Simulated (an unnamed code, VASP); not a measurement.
# Cross-check of Na2MgMnP2O7F3 between VASP and the unnamed code

Wanted: the spread between two codes on one cell, functional and k mesh. The cell is taken from a series of runs on this material, whose earlier steps may have relaxed or scaled it; both programs get it as it stands.

Main program and level: unnamed code; plane waves, with VASP 6.6.1 beside it; single point at PBEsol, single point at PBE, DFT+U and single point at PBE.

## (1) The structure

The cell holds 16 atoms: 1 Mn, 2 P, 1 Mg, 2 Na, 3 F and 7 O. Cell: a = 4.833 Å, b = 5.614 Å, c = 8.458 Å, α = 105.0°, β = 92.6°, γ = 105.0°.

## (2) the unnamed code: single point, PBEsol

The unnamed code runs on its default PAW (the set named soft_2) files.

A single point gives forces, pressure and levels at one fixed geometry, so differences don't come from the geometry; what else differs is listed under the comparison.

The input, input.yaml:

```yaml
crystal:
  lattice:
    - [4.8325424116, 0.0, 0.0]
    - [-1.45406914, 5.4221184018, 0.0]
    - [-0.3802246942, -2.3615061507, 8.1128866003]
  atoms:
    - { symbol: Mn, position: [0.581064, 0.505565, 0.179446], spin: 4.0 }
    - { symbol: P, position: [0.196398, 0.731773, 0.445302] }
    - { symbol: P, position: [0.902796, 0.203283, 0.875002] }
    - { symbol: Mg, position: [0.350682, 0.35207, 0.660676] }
    - { symbol: Na, position: [0.256072, 0.855815, 0.998389] }
    - { symbol: Na, position: [0.86638, 0.111138, 0.317804] }
    - { symbol: F, position: [0.707837, 0.253515, 0.720545] }
    - { symbol: F, position: [0.776575, 0.770346, 0.093781] }
    - { symbol: F, position: [0.315943, 0.218432, 0.213942] }
    - { symbol: O, position: [0.175893, 0.010379, 0.508883] }
    - { symbol: O, position: [0.920132, 0.935273, 0.819196] }
    - { symbol: O, position: [0.898674, 0.543724, 0.366389] }
    - { symbol: O, position: [0.322308, 0.632487, 0.576605] }
    - { symbol: O, position: [0.404031, 0.74876, 0.304241] }
    - { symbol: O, position: [0.720582, 0.254838, 0.016207] }
    - { symbol: O, position: [0.185498, 0.412704, 0.881879] }
magnetization:
  spin_polarized: true
kpoints:
  mp_grid: { grid: [6, 4, 4] }
  band_path:
    path:
      - [[0.0, 0.0, 0.0], [-0.5, 0.0, 0.0]]
      - [[0.0, 0.0, -0.5], [0.0, 0.0, 0.0], [0.0, -0.5, 0.0]]
      - [[0.5, -0.5, 0.5], [0.0, 0.0, 0.0], [0.0, -0.5, 0.5]]
      - [[0.5, -0.5, 0.0], [0.0, 0.0, 0.0], [-0.5, 0.0, 0.5]]
    npoints: 8
scf:
  occupations: { method: fermi_dirac, width: 0.02 }
  n_extra_bands: 36
hamiltonian:
  xc: pbesol
  pseudopotentials: { kind: paw }
output:
  forces: true
  stress: true
  dos:
    projected: true
    de: 0.05
    e_range: [-30, 12]
    nscf_kmesh: { grid: [8, 8, 6] }
  fatbands: true
```

Launch:

```console
$ dft run input.yaml --threads 4 --pin off --max-ram 8192MiB --backend cpu --events-out ev --progress --plain --runs-dir out
```

Numbers of over 12 decimals in the logs are rounded to 6 here.

Output:

```text
scf.n_extra_bands = 36 over 58 filled bands (N_el = 116.0): the run solves 94 bands
Engine: dft, aarch64-unknown-linux-gnu
Pseudopotentials: kind: paw
Pseudopotential: Mn, paw, valence charge 15, recommended cutoff 420 eV (normal), Mn.paw
Pseudopotential: P, paw, valence charge 5, recommended cutoff 420 eV (normal), P.paw
Pseudopotential: Mg, paw, valence charge 10, recommended cutoff 420 eV (normal), Mg.paw
Pseudopotential: Na, paw, valence charge 9, recommended cutoff 420 eV (normal), Na.paw
Pseudopotential: F, paw, valence charge 7, recommended cutoff 420 eV (normal), F.paw
Pseudopotential: O, paw, valence charge 6, recommended cutoff 420 eV (normal), O.paw
Functional definition: PBEsol
  exchange = pbesol_x
  correlation = pbesol_c
Crystal: 16 atoms, lattice volume = 212.579 Å³
Basis set: ecut = 420 eV, 4149 PW (Γ), exchange–correlation on 72×80×120 points (8 copies of the dense FFT grid, shifted against one another)
Bands: 94, of which v1, the nominal top of the filled ones, is band 58 counted from 1 (57 counted from 0)
Symmetry: 1 space group operations
Space group: P1 (ITA 1), of the structure as read, at distance tolerance 6.0e-5 Å
Magnetic group: BNS 1.1 (UNI 1), of the structure as read, at distance tolerance 6.0e-5 Å
k-points: 52 of 96 (time reversal used)
Non-local potential: Mn, projectors of the file, l = 0: 3, l = 1: 2, l = 2: 3, l = 3: 1
Non-local potential: P, projectors of the file, l = 0: 2, l = 1: 2, l = 2: 2
Non-local potential: Mg, projectors of the file, l = 0: 3, l = 1: 2, l = 2: 1
Non-local potential: Na, projectors of the file, l = 0: 3, l = 1: 2, l = 2: 1
Non-local potential: F, projectors of the file, l = 0: 2, l = 1: 2, l = 2: 1
Non-local potential: O, projectors of the file, l = 0: 2, l = 1: 2, l = 2: 1
PAW form: soft (Blöchl's): semilocal exchange-correlation on the pseudo side does not see the compensation charge
PAW frozen core: Mn, regenerated for the run's functional, and the local potential with it (the file was generated under x = pbe(κ = 0.804, μ = 0.219515), c = pbe(β = 0.066725))
PAW frozen core: P, regenerated for the run's functional, and the local potential with it (the file was generated under x = pbe(κ = 0.804, μ = 0.219515), c = pbe(β = 0.066725))
PAW frozen core: Mg, regenerated for the run's functional, and the local potential with it (the file was generated under x = pbe(κ = 0.804, μ = 0.219515), c = pbe(β = 0.066725))
PAW frozen core: Na, regenerated for the run's functional, and the local potential with it (the file was generated under x = pbe(κ = 0.804, μ = 0.219515), c = pbe(β = 0.066725))
PAW frozen core: F, regenerated for the run's functional, and the local potential with it (the file was generated under x = pbe(κ = 0.804, μ = 0.219515), c = pbe(β = 0.066725))
PAW frozen core: O, regenerated for the run's functional, and the local potential with it (the file was generated under x = pbe(κ = 0.804, μ = 0.219515), c = pbe(β = 0.066725))
PAW one-centre angular grid: Mn, 590 points (default); XC on 64 Gauss nodes
PAW one-centre angular grid: P, 110 points (default); XC on 64 Gauss nodes
PAW one-centre angular grid: Mg, 110 points (default); XC on 64 Gauss nodes
PAW one-centre angular grid: Na, 110 points (default); XC on 64 Gauss nodes
PAW one-centre angular grid: F, 110 points (default); XC on 64 Gauss nodes
PAW one-centre angular grid: O, 110 points (default); XC on 64 Gauss nodes
Initial density: superposition of atomic densities (chi_scale 0.1, normalization cell, long waves kept (reshape's long-wave potential 0.43 eV rms))
Starting moments: Σ|m| = 4 μB on 1 of 16 sites
Initial wavefunctions: pseudopotential atomic-orbital guess
Functional: x = pbesol(κ = 0.804, μ = 0.123457), c = pbesol(β = 0.046)
SCF iter   1: F=—  HF=-16565.598451 eV  |F-HF|=—  |Δ(HF+E_count)|=         —  Δρ=1.34e-1 (↑1.22e-1 ↓1.34e-1)  dr2=1.71e2  dr2_m=5.07e-1  M=3.925 μB ∫|m|=3.935 μB  β_m=0.30  ethr=3.10e-3  ⟨swp⟩=7.5  Hψ=50841  notcnv=0  defer=1471
Mixer restart at iter 1: flushing history
preconditioner: auto → Kerker (q_TF=auto, 2.466 Å⁻¹)  [metal: Δε(μ)=0.010 eV  Ē_g=17.769 eV  σ=0.020 eV  W_gap=0.12  n_scr=54 (ndim 8)  ℏωp=23.3 eV  f_vac=0.048  D(μ)=3.66/eV (n_scr^D=22)]
spin=Collinear: Kerker preconditioning applied to the charge; magnetization (m = ρ↑ − ρ↓) channel mixes plain (no charge-response kernel on spin).
SCF iter   2: F=—  HF=-16556.660022 eV  |F-HF|=—  |Δ(HF+E_count)|=    8.94e0  Δρ=4.36e-2 (↑4.36e-2 ↓4.02e-2)  dr2=1.43e1  dr2_m=3.18e-1  M=4.000 μB ∫|m|=4.144 μB  β_m=0.31  ethr=3.10e-3  ⟨swp⟩=3.8  Hψ=19815  notcnv=0  defer=2906
[...]
SCF iter   7: F=—  HF=-16551.518062 eV  |F-HF|=—  |Δ(HF+E_count)|=   8.57e-4  Δρ=8.41e-4 (↑8.41e-4 ↓7.21e-4)  dr2=4.33e-3  dr2_m=7.30e-5  M=4.000 μB ∫|m|=4.174 μB  β_m=0.64  ethr=2.35e-5  ⟨swp⟩=3.0  Hψ=14596  notcnv=0  defer=3180
SCF iter   8: F=—  HF=-16551.519109 eV  |F-HF|=—  |Δ(HF+E_count)|=   1.05e-3  Δρ=3.25e-4 (↑3.25e-4 ↓3.20e-4)  dr2=6.80e-4  dr2_m=8.42e-6  M=4.000 μB ∫|m|=4.173 μB  β_m=0.68  ethr=3.73e-6  ⟨swp⟩=2.8  Hψ=14240  notcnv=0  defer=3180
SCF iter   9: F=—  HF=-16551.519604 eV  |F-HF|=—  |Δ(HF+E_count)|=   4.94e-4  Δρ=1.77e-4 (↑1.77e-4 ↓1.70e-4)  dr2=2.43e-4  dr2_m=1.59e-6  M=4.000 μB ∫|m|=4.174 μB  β_m=0.71  ethr=5.86e-7  ⟨swp⟩=2.5  Hψ=14609  notcnv=0  defer=3180
SCF iter  10: F=—  HF=-16551.519724 eV  |F-HF|=—  |Δ(HF+E_count)|=         —  Δρ=1.22e-4 (↑1.22e-4 ↓5.63e-5)  dr2=4.84e-5  dr2_m=2.99e-6  M=4.000 μB ∫|m|=4.174 μB  β_m=0.71  ethr=2.10e-7  ⟨swp⟩=2.3  Hψ=15903  notcnv=0  defer=3180
Mixer restart at iter 10: flushing history
SCF iter  11: F=—  HF=-16551.519756 eV  |F-HF|=—  |Δ(HF+E_count)|=   3.16e-5  Δρ=9.08e-5 (↑9.08e-5 ↓5.35e-5)  dr2=3.62e-5  dr2_m=9.96e-7  M=4.000 μB ∫|m|=4.174 μB  β_m=0.56  ethr=4.17e-8  ⟨swp⟩=2.5  Hψ=16329  notcnv=0  defer=3180
SCF iter  12: F=—  HF=-16551.519749 eV  |F-HF|=—  |Δ(HF+E_count)|=   6.47e-6  Δρ=1.32e-5 (↑1.32e-5 ↓1.21e-5)  dr2=2.15e-6  dr2_m=1.55e-8  M=4.000 μB ∫|m|=4.174 μB  β_m=0.77  ethr=3.12e-8  ⟨swp⟩=2.1  Hψ=16209  notcnv=0  defer=3180
SCF iter  13: F=—  HF=-16551.519754 eV  |F-HF|=—  |Δ(HF+E_count)|=   4.71e-6  Δρ=1.32e-5 (↑1.32e-5 ↓1.32e-5)  dr2=1.03e-6  dr2_m=9.93e-9  M=4.000 μB ∫|m|=4.174 μB  β_m=0.67  ethr=1.85e-9  ⟨swp⟩=2.3  Hψ=14891  notcnv=0  defer=3180
SCF iter  14: F=—  HF=-16551.519754 eV  |F-HF|=—  |Δ(HF+E_count)|=   4.13e-7  Δρ=2.95e-6 (↑2.95e-6 ↓2.38e-6)  dr2=3.71e-8  dr2_m=2.22e-9  M=4.000 μB ∫|m|=4.174 μB  β_m=0.63  ethr=8.89e-10  ⟨swp⟩=2.0  Hψ=14673  notcnv=0  defer=3180
SCF iter  15: F=-16551.519754 eV  HF=-16551.519754 eV  |F-HF|=2.15e-10  |Δ(HF+E_count)|=   1.24e-8  Δρ=1.20e-6 (↑1.20e-6 ↓7.33e-7)  dr2=5.64e-9  dr2_m=3.46e-10  M=4.000 μB ∫|m|=4.174 μB  ethr=3.19e-11  ⟨swp⟩=14.4  Hψ=76062  notcnv=0
SCF 1 converged in 15 iterations: F = -16551.519754 eV  dr2 = 5.64e-9
  greatest PAW one-centre occupation: 1.002 electrons in one spin orbital (limit 2), on the Mn atom at site 0 (counted from 0), in its partial waves of l = 1
NSCF: frozen V_eff on 60 k-points
NSCF: frozen V_eff on 196 k-points
SCF converged after 15 iterations
Magnetization: 4.0000 μB (60.0000 up, 56.0000 down)
Absolute magnetization: 4.1830 μB (∫|ρ↑−ρ↓|, with the PAW one-centre terms)
Spin contamination: 0.0375 ħ² per cell (⟨S²⟩ above its minimum at these occupations)
Per-site moments (μB) at R_I (Å): [(3.132868, 0.773575), (0.00484546, 0.632167), (0.00151272, 0.611252), (0.000183452, 0.791655), (0.000348096, 0.948184), (0.000422205, 0.928256), (0.00184422, 0.701368), (0.033911, 0.773575), (0.036993, 0.775155), (-0.00738172, 0.638534), (-0.00496235, 0.611252), (0.076983, 0.638132), (0.010706, 0.632167), (0.012473, 0.659510), (0.00683116, 0.630163), (0.00959926, 0.636031)]
Free energy (F): -16551.519754 eV
Harris-Foulkes:  -16551.519754 eV  (|F-HF|=2.15e-10)
Internal energy: -16551.519754 eV  (E = F + TS)
E sigma→0 (E₀):  -16551.519754 eV
Fermi energy:    4.571736 eV
--- Per-component energies (eV) ---
  E_band       = -1506.453416
  E_kinetic    = 2623.313445
  E_local      = -12515.641277  (includes V_loc(G=0)·N_el)
  E_nonlocal   = 1194.683483
  E_hartree    = 4710.426274
  E_xc         = -1088.007878
  E_vxc        = -1363.560833  (∫ρ·V_xc dr)
  E_paw        = -4816.237781  (= ΣΔE_a)
  E_vpaw       = -866.120629  (= ΣTr[D̂ρ^β])
  E_aug_tail   = 0.023457  (compensation charges beyond the density's cutoff)
  E_ewald      = -6660.883913
  E_core_change = 0.804436  (= ΣΔE_core)
  E_smearing   = -0.000000  (= −TS)
  E_closure    = 0.000000  (closes the sum)
  Σ components = -16551.519754   (vs F -16551.519754, Δ=0.00e0)
--- Forces (eV/Å), atoms counted from 1 ---
  atom   1  Mn    -0.07965373     0.15657987     0.06895444
  atom   2  P      0.07595405     0.08016462    -0.00176336
  atom   3  P      0.00238944     0.16875883    -0.12755091
  atom   4  Mg    -0.01973056    -0.03631981     0.03553785
  atom   5  Na    -0.06014493    -0.01597034     0.02717601
  atom   6  Na     0.00366072    -0.01508878    -0.01737383
  atom   7  F      0.09137390    -0.10786901     0.17715773
  atom   8  F     -0.17824806    -0.64071773     0.33859959
  atom   9  F      0.32736510     0.62560737    -0.08633836
  atom  10  O      0.06644191    -0.07491950    -0.02744912
  atom  11  O     -0.06120961     0.10825470     0.06226891
  atom  12  O     -0.14799417     0.04526248    -0.20215244
  atom  13  O     -0.07551157     0.01275494    -0.12445467
  atom  14  O      0.41182248    -0.41829139    -0.30273559
  atom  15  O     -0.23787542     0.21957019     0.29398964
  atom  16  O     -0.11865097    -0.10779257    -0.11389877
  max |Σ_I F_I| component: 3.29e-5 eV/Å
--- Stress (GPa, compression-positive) ---
       -3.139572       0.004953       0.598487
        0.004951      -4.273891       0.001974
        0.598484       0.001974      -2.973143
  P = ⅓ Tr σ = -3.4622 GPa (-34.622 kbar)
--- Band table (eV; the first three rows and the last of 104) ---
  k-point 0 ↑: bands = [... 54 lower, 2.5063, 2.7295, 2.7865, 2.8832, 3.0809, 3.8990, 5.1995, 7.4708, ... 32 higher]
  k-point 1 ↑: bands = [... 54 lower, 2.4839, 2.6879, 2.7683, 2.8829, 3.0796, 3.8970, 5.2011, 7.7094, ... 32 higher]
  k-point 2 ↑: bands = [... 54 lower, 2.4524, 2.6179, 2.7699, 2.8852, 3.0787, 3.8950, 5.2023, 8.1268, ... 32 higher]
  k-point 51 ↓: bands = [... 54 lower, 2.6530, 2.7627, 6.0125, 6.1621, 6.2687, 6.8763, 7.1355, 9.9222, ... 32 higher]
```

Run time: 14 min. Hardware: 4 threads of Arm Neoverse N1, shared host; peak memory 3.4 GiB.

The column dr2 measures how far the density is from self-consistency, as an energy; F and HF (Harris–Foulkes) agree once it is small.

[end of part 1 of 3]

[Lines on the potential files, build, host, timing and source positions are cut from VASP's logs without a mark.]

[Logs are printed without paths, hosts, clocks, repeated set-up lines and the standing remarks that a program may print on its own settings, such as how far it seeks lower states.]

[Hosts, paths, dates, database ids (printed as entryN), source tags and the programs' standing remarks are cut or masked in the printed files.]
